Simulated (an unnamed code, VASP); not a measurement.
## SbAs: VASP beside the unnamed code

One calculation is typed for both programs; each brings its own data sets. How far apart do they land? Of the first pair: The structure shown is the start of the unnamed-code relaxation below; VASP solves that cell, so the two are compared at the walk's first step.

Calculated with the unnamed code; plane waves, with VASP 6.6.1 beside it; PBE.

## Step 1: Set-up

The cell holds 2 atoms: 1 Sb and 1 As. Its edges and angles: a = 4.048 Å, b = 4.048 Å, c = 26.632 Å, α = 90.0°, β = 90.0°, γ = 60.0°. Vacuum lies along c. The height across the vacuum is the one that the program set for its solve, not the one typed.

## Step 2: unnamed code: relaxation, PBE

The unnamed code runs on its default PAW (the set named soft_2) files.

The two programs are compared at the cell with which this relaxation starts, whose forces are those of its first step.

File input.yaml:

```yaml
crystal:
  lattice:
    - [4.04766922, 0.0, 0.0]
    - [2.02383461, 3.50538437, 0.0]
    - [0.0, 0.0, 17.55749934]
  atoms:
    - { symbol: Sb, position: [0.0, 0.0, 0.54032064] }
    - { symbol: As, position: [0.33333333, 0.33333333, 0.45967936] }
  periodic: [true, true, false]
kpoints:
  mp_grid: { grid: [8, 8, 1] }
scf:
  occupations: { method: fermi_dirac, width: 0.05 }
hamiltonian:
  xc: pbe
  pseudopotentials: { kind: paw }
output:
  forces: true
  stress: true
relax:
  f_tol: 0.02
  max_steps: 50
  cell: {}
```

On the command line:

```sh
> dft run input.yaml --threads 4 --pin off --max-ram 8192MiB --backend cpu --events-out ev --progress --plain --runs-dir out
```

Numbers of over 12 decimals in the logs are rounded to 6 here.

Output:

```text
Warning: crystal.periodic: the lattice vector that does not repeat stood 0.000° off the slab's normal, 17.557 Å along it as the deck builds it. The run solves the slab on a vector along the normal, 26.632 Å long, with every atom where it was (on the deck's vector they left 16.14 Å outside them, and the widest stretch free of ions among them is 1.42 Å). A fractional position that the run reports is one of the run's ce [...]
crystal.periodic: the lattice vector that does not repeat stood 0.000° off the slab's normal, 17.557 Å along it as the deck builds it. The run solves the slab on a vector along the normal, 26.632 Å long, with every atom where it was (on the deck's vector they left 16.14 Å outside them, and the widest stretch free of ions among them is 1.42 Å). A fractional position that the run reports is one of the run's cell, which [...]
Engine: dft, x86_64-unknown-linux-gnu
Pseudopotentials: kind: paw
Pseudopotential: Sb, paw, valence charge 15, recommended cutoff 420 eV (normal), Sb.paw
Pseudopotential: As, paw, valence charge 15, recommended cutoff 420 eV (normal), As.paw
Functional definition: PBE
  parameter kappa = 0.804
  parameter beta = 0.066725
  exchange = pbe_x(kappa = kappa, mu = beta*pi^2/3)
  correlation = pbe_c(beta = beta)
Crystal: 2 atoms, lattice volume = 377.868 Å³
Basis set: ecut = 420 eV, 7385 PW (Γ), exchange–correlation on 60×60×360 points (8 copies of the dense FFT grid, shifted against one another)
Bands: 19, of which v1, the nominal top of the filled ones, is band 15 counted from 1 (14 counted from 0)
Symmetry: 6 space group operations
Space group: P3m1 (ITA 156), of the structure as read, at distance tolerance 7.2e-5 Å
k-points: 10 of 64 (time reversal used)
Non-local potential: Sb, projectors of the file, l = 0: 2, l = 1: 2, l = 2: 2, l = 3: 2
Non-local potential: As, projectors of the file, l = 0: 2, l = 1: 2, l = 2: 3, l = 3: 1
PAW form: soft (Blöchl's): semilocal exchange-correlation on the pseudo side does not see the compensation charge
PAW one-centre angular grid: Sb, 590 points (default); XC on 64 Gauss nodes
PAW one-centre angular grid: As, 590 points (default); XC on 64 Gauss nodes
Initial density: superposition of atomic densities (neutral atoms: chi_scale 0, normalization atom), corrected by the library's trained network
Initial wavefunctions: pseudopotential atomic-orbital guess
Functional: x = pbe(κ = 0.804, μ = 0.219515), c = pbe(β = 0.066725)
SCF iter   1: F=—  HF=-11340.455985 eV  |F-HF|=—  |Δ(HF+E_count)|=         —  Δρ=1.17e-3  dr2=5.20e-2  ethr=1.77e-3  ⟨swp⟩=10.9  Hψ=1378  notcnv=0
preconditioner: auto → none  [insulator: Δε(μ)=0.998 eV  Ē_g=8.340 eV  σ=0.050 eV  W_gap=1.00  n_scr=14 (ndim 8)  ℏωp=6.0 eV  f_vac=0.789  D(μ)=0.00/eV (n_scr^D=0)  ε∞_Penn≈1.5]
SCF iter   2: F=—  HF=-11340.505049 eV  |F-HF|=—  |Δ(HF+E_count)|=   4.91e-2  Δρ=3.41e-3  dr2=4.57e-1  ethr=1.73e-4  ⟨swp⟩=4.5  Hψ=495  notcnv=0
[...]
SCF iter   2: F=—  HF=-11340.528474 eV  |F-HF|=—  |Δ(HF+E_count)|=   1.50e-4  Δρ=6.03e-4  dr2=9.55e-3  ethr=1.36e-5  ⟨swp⟩=2.4  Hψ=336  notcnv=0
SCF iter   3: F=—  HF=-11340.528038 eV  |F-HF|=—  |Δ(HF+E_count)|=   4.36e-4  Δρ=4.40e-4  dr2=5.70e-3  ethr=1.36e-5  ⟨swp⟩=3.4  Hψ=336  notcnv=0
SCF iter   4: F=—  HF=-11340.527537 eV  |F-HF|=—  |Δ(HF+E_count)|=   5.01e-4  Δρ=2.28e-4  dr2=9.45e-4  ethr=1.36e-5  ⟨swp⟩=1.5  Hψ=207  notcnv=0
SCF iter   5: F=—  HF=-11340.527450 eV  |F-HF|=—  |Δ(HF+E_count)|=   8.69e-5  Δρ=5.88e-5  dr2=3.59e-5  ethr=3.15e-6  ⟨swp⟩=2.1  Hψ=231  notcnv=0
SCF iter   6: F=—  HF=-11340.527454 eV  |F-HF|=—  |Δ(HF+E_count)|=   3.54e-6  Δρ=1.06e-5  dr2=1.17e-6  ethr=1.20e-7  ⟨swp⟩=2.2  Hψ=236  notcnv=0
SCF iter   7: F=-11340.527454 eV  HF=-11340.527454 eV  |F-HF|=1.72e-9  |Δ(HF+E_count)|=   7.28e-9  Δρ=2.08e-6  dr2=1.49e-8  ethr=6.67e-10  ⟨swp⟩=5.4  Hψ=975  notcnv=0
SCF 4 converged in 7 iterations: F = -11340.527454 eV  dr2 = 1.49e-8
relax step   4: F+E_penalty+E_count = -11340.52745393 eV  Δ(F+E_penalty+E_count) = -2.671e-2 eV  max|allowed force component| = 3.023e-1 eV/Å  Δτ_max = 0.0212 Å  P = -0.638 N/m  Ω = 351.195 Å³  energy of the carried Pulay correction = +6.953e-4 eV  fix = [c, alpha, beta]  reactions: c -0.000 N/m  (7 SCF iters, dr2 threshold 2.00e-7 eV, accepted)
[...]
relax step   5: F+E_penalty+E_count = -11340.53521650 eV  Δ(F+E_penalty+E_count) = -7.763e-3 eV  max|allowed force component| = 1.762e-2 eV/Å  Δτ_max = 0.0093 Å  P = -0.054 N/m  Ω = 345.611 Å³  energy of the carried Pulay correction = +8.474e-4 eV  fix = [c, alpha, beta]  reactions: c -0.000 N/m  (6 SCF iters, dr2 threshold 2.00e-7 eV, accepted)
[...]
relax step   6: F+E_penalty+E_count = -11340.53527379 eV  Δ(F+E_penalty+E_count) = -5.728e-5 eV  max|allowed force component| = 6.131e-4 eV/Å  Δτ_max = 0.0004 Å  P = -0.004 N/m  Ω = 345.083 Å³  energy of the carried Pulay correction = +8.619e-4 eV  fix = [c, alpha, beta]  reactions: c -0.000 N/m  (5 SCF iters, dr2 threshold 5.65e-9 eV, accepted)
[...]
relax step   7: F+E_penalty+E_count = -11340.53441482 eV  Δ(F+E_penalty+E_count) = +8.590e-4 eV  max|allowed force component| = 4.370e-4 eV/Å  Δτ_max = 0.0000 Å  P = -0.005 N/m  Ω = 345.083 Å³  fix = [c, alpha, beta]  reactions: c -0.000 N/m  stress off target by 4.68e-3 N/m on what of the cell is left free  SCF on the basis re-selected at this cell (its energy is not comparable with the rows above)  (7 SCF iters)
basis re-selected at this cell: Δ(F+E_penalty+E_count) = +8.590e-4 eV, ΔP = -0.001 N/m vs the last step (what re-selecting the basis moved, of the pressure what is left beyond the Pulay correction that the steps carried, after the strain that the cell walked since its last selection, with what the two solves' SCF thresholds leave and, on support functions, any second-order correction that the steps lacked; it is no measure of the basis error at this ecutwfc). The dense FFT grid was sized anew with the basis: this SCF ran on 27×27×180 points, the steps before it on 30×30×180, so part of this shift can come from that change (see relax.cell in the input reference). [rest of the remark cut]
SCF converged after 7 iterations
Free energy (F): -11340.534415 eV
Harris-Foulkes:  -11340.534415 eV  (|F-HF|=5.28e-11)
Internal energy: -11340.534415 eV  (E = F + TS)
E sigma→0 (E₀):  -11340.534415 eV
Entropy (-TS):   -0.000000 eV (-0.000 meV/atom)
Fermi energy:    -4.408671 eV
--- Per-component energies (eV) ---
  E_band       = -835.509013
  E_kinetic    = 308.260649
  E_local      = -38808.088255  (includes V_loc(G=0)·N_el)
  E_nonlocal   = -308.605024
  E_hartree    = 19204.122012
  E_xc         = -216.668088
  E_vxc        = -173.968226  (∫ρ·V_xc dr)
  E_paw        = -6409.871515  (= ΣΔE_a)
  E_vpaw       = -261.352183  (= ΣTr[D̂ρ^β])
  E_aug_tail   = 0.000007  (compensation charges beyond the density's cutoff)
  E_ewald      = 14890.315800
  E_smearing   = -0.000000  (= −TS)
  E_closure    = -0.000000  (closes the sum)
  Σ components = -11340.534415   (vs F -11340.534415, Δ=0.00e0)
--- Forces (eV/Å), atoms counted from 1 ---
  atom   1  Sb     0.00000000     0.00000000    -0.00043711
  atom   2  As     0.00000000    -0.00000000     0.00043694
  max |Σ_I F_I| component: 1.62e-7 eV/Å
--- 2D stress c σ (N/m, compression-positive) ---
       -0.004680       0.000000       0.000000
       -0.000000      -0.004680      -0.000000
        0.000000      -0.000000      -0.000000
  P = ½ c Tr σ = -0.0047 N/m
--- Relaxed structure (6 steps of the walk, 5 accepted, 1 SCFs on fresh bases) ---
  F+E_penalty+E_count = -11340.53441482 eV   max|allowed force component| = 4.370e-4 eV/Å   (the final SCF, on the basis selected at the relaxed cell)
  cell:  # Å, volume = 345.0825 Å³
    - [3.868090, 0, 0]
    - [1.934045, 3.349864, 0]
    - [0, 0, 26.631718]
  atoms:
    - { symbol: Sb, position: [-7.425666477206412e-17, -1.8293714314682055e-18, 0.357937] }
    - { symbol: As, position: [0.333333, 0.333333, 0.301333] }
```

Wall time 15 s (4 threads of Intel Xeon Platinum 8488C (Sapphire Rapids), shared host); peak memory 0.76 GiB.

The column dr2 measures how far the density is from self-consistency, as an energy; F and HF (Harris–Foulkes) agree once it is small.

## Step 3: VASP: single point, PBE, start cell, pair 1

The same cell, functional, mesh and smearing now go to VASP, with its own data sets.

Lines of VASP's logs that name or quote its potential files are left out.

File INCAR:

```
SYSTEM = SbAs
PREC = Accurate
ENCUT = 400
EDIFF = 1E-06
NELM = 120
ISMEAR = -1
SIGMA = 0.05
LREAL = .FALSE.
ALGO = Normal
GGA = PE
NBANDS = 11
LORBIT = 11
LWAVE = .FALSE.
LCHARG = .FALSE.
ISIF = 2
LDIPOL = .TRUE.
IDIPOL = 3
DIPOL = 0.5 0.5 0.33
LVHAR = .TRUE.
LASPH = .TRUE.
GGA_COMPAT = .FALSE.
EFERMI = MIDGAP
NELMDL = -8
KPAR = 2
```

File POSCAR:

```
SbAs
1.0
    4.0476690000      0.0000000000      0.0000000000
    2.0238350000      3.5053840000      0.0000000000
    0.0000000000      0.0000000000     26.6317180000
Sb As
1 1
Direct
    0.0000000000      0.0000000000      0.3562173120
    0.3333333333      0.3333333333      0.3030529236
```

File KPOINTS:

```
Automatic mesh
0
Gamma
8 8 1
0 0 0
```

The projector-augmented-wave data sets are Sb and As (PBE family, release 64).

On the command line:

```sh
> mpirun -np 2 vasp_std
```

Output:

```text
[banner, memory and clock lines left out]
running    2 mpi-ranks, on    1 nodes
 distrk:  each k-point on    1 cores,    2 groups
 distr:  one band on    1 cores,    1 groups

 POSCAR found type information on POSCAR SbAs
 POSCAR found :  2 types and       2 ions
 LDA part: xc-table for (Slater+PW92), standard interpolation
 POSCAR, INCAR and KPOINTS ok, starting setup
 FFT: planning ... GRIDC
 FFT: planning ... GRID_SOFT
 FFT: planning ... GRID
 WAVECAR not read
 entering main loop
       N       E                     dE             d eps       ncg     rms          rms(c)
DAV:   1     0.557830218318E+02    0.55783E+02   -0.22902E+03   220   0.458E+02
DAV:   2    -0.311409155484E+01   -0.58897E+02   -0.54307E+02   366   0.858E+01
DAV:   3    -0.867074346239E+01   -0.55567E+01   -0.55458E+01   313   0.357E+01
DAV:   4    -0.873987728068E+01   -0.69134E-01   -0.69119E-01   267   0.500E+00
DAV:   5    -0.874107304343E+01   -0.11958E-02   -0.11958E-02   334   0.737E-01
DAV:   6    -0.874107832606E+01   -0.52826E-05   -0.52822E-05   286   0.484E-02
DAV:   7    -0.874107858997E+01   -0.26391E-06   -0.26426E-06   331   0.872E-03
DAV:   8    -0.874107859225E+01   -0.22819E-08   -0.24403E-08   222   0.703E-04    0.306E+00
DAV:   9    -0.864192570648E+01    0.99153E-01   -0.72577E-01   268   0.269E+00    0.196E+00
DAV:  10    -0.862788514263E+01    0.14041E-01   -0.14113E-01   241   0.171E+00    0.624E-01
DAV:  11    -0.862524900016E+01    0.26361E-02   -0.20326E-02   253   0.723E-01    0.111E-01
DAV:  12    -0.862529602357E+01   -0.47023E-04   -0.21714E-03   275   0.236E-01    0.755E-02
DAV:  13    -0.862533663305E+01   -0.40609E-04   -0.98451E-04   283   0.144E-01    0.236E-02
DAV:  14    -0.862532400297E+01    0.12630E-04   -0.11195E-04   270   0.539E-02    0.146E-02
DAV:  15    -0.862534338231E+01   -0.19379E-04   -0.26253E-05   247   0.244E-02    0.553E-03
DAV:  16    -0.862536784716E+01   -0.24465E-04   -0.97276E-06   286   0.128E-02    0.442E-03
DAV:  17    -0.862543408031E+01   -0.66233E-04   -0.17849E-05   244   0.128E-02    0.302E-03
DAV:  18    -0.862544913796E+01   -0.15058E-04   -0.25017E-06   321   0.595E-03    0.136E-03
DAV:  19    -0.862546822724E+01   -0.19089E-04   -0.10986E-06   252   0.397E-03    0.128E-03
DAV:  20    -0.862547991274E+01   -0.11685E-04   -0.22944E-07   293   0.143E-03    0.461E-04
DAV:  21    -0.862548585795E+01   -0.59452E-05   -0.10343E-07   296   0.823E-04    0.395E-04
DAV:  22    -0.862548974309E+01   -0.38851E-05   -0.15624E-07   279   0.110E-03    0.266E-04
DAV:  23    -0.862549035091E+01   -0.60782E-06   -0.87214E-09   178   0.393E-04
   1 F= -.86254904E+01 E0= -.86254848E+01  d E =-.111739E-04
```

[end of part 1 of 2]

[Lines on the potential files, build, host, timing and source positions are cut from VASP's logs without a mark.]

[Logs are printed without paths, hosts, clocks, repeated set-up lines and the standing remarks that a program may print on its own settings, such as how far it seeks lower states.]

[Hosts, paths, dates, database ids (printed as entryN), source tags and the programs' standing remarks are cut or masked in the printed files.]

[VASP runs that did not converge can be left out without a line of their own.]
